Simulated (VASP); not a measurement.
**NaMgF3 under changes of volume**

One of the cells (11.600 Å³/atom); the others are scaled copies at fixed shape and fractional positions:

```
CELL_PARAMETERS angstrom
3.87087 0.00000 0.00000
0.00000 3.87087 0.00000
0.00000 0.00000 3.87087
ATOMIC_POSITIONS crystal
Mg 0.50000 0.50000 0.50000
Na 0.00000 0.00000 0.00000
F 0.00000 0.50000 0.50000
F 0.50000 0.00000 0.50000
F 0.50000 0.50000 0.00000
```

The cell comes from a database or a generator and needn't be the stable form of this composition.

- Program: VASP 6.6.1
- Functional: r2SCAN
- Potentials or basis: VASP PAW PBE potentials, release 64 (Mg, Na_pv, F)
- Cutoff: 520 eV
- k mesh: 6 × 6 × 6
- Occupations: gaussian, width 0.02 eV
- Spin: no spin polarisation

| volume (Å³/atom) | energy over the lowest point (meV/atom) | pressure (GPa) | gap on the mesh (eV) |
| --- | --- | --- | --- |
| 11.136 | 6.46 | 3.8 | 7.36 |
| 11.368 | ? | ? | ? |
| 11.600 | 0.00 | 0.2 | 7.14 |
| 11.832 | 0.24 | -1.3 | 7.04 |
| 12.064 | 2.77 | -2.9 | 6.94 |

What does the run at 11.368 Å³/atom give?

Energy over the lowest point 2.06 meV/atom; pressure 1.9 GPa; gap on the mesh 7.25 eV.

Worked out: A Birch-Murnaghan fit of order 2 (a polynomial in V^(-2/3)) to the other rows has its minimum at 11.68 Å³/atom with B0 = V·E''(V) = 78 GPa. It gives 1.93 meV/atom at 11.368 Å³/atom, against the run's 2.06, and -dE/dV = 2.2 GPa, against 1.9. A straight line through the other rows of the gap, of slope -5.25 eV per unit of ln V, gives 7.25 eV, against the run's 7.25.

Energies are extrapolated to zero smearing.

Caveats: the PAW data sets were made with another functional, which shifts forces and pressure a little.

A mesh can miss the band edges.

Run times: 5 timed runs behind this (r2SCAN equation of state; inputs of 5 atoms) needed 30 to 39 s of wall time each (median 36 s), on 2 MPI ranks of Intel Xeon Platinum 8488C (Sapphire Rapids). Launch command: `mpirun -np 2 vasp_std > vasp.out`. The hosts were shared with other jobs, which can slow a run.
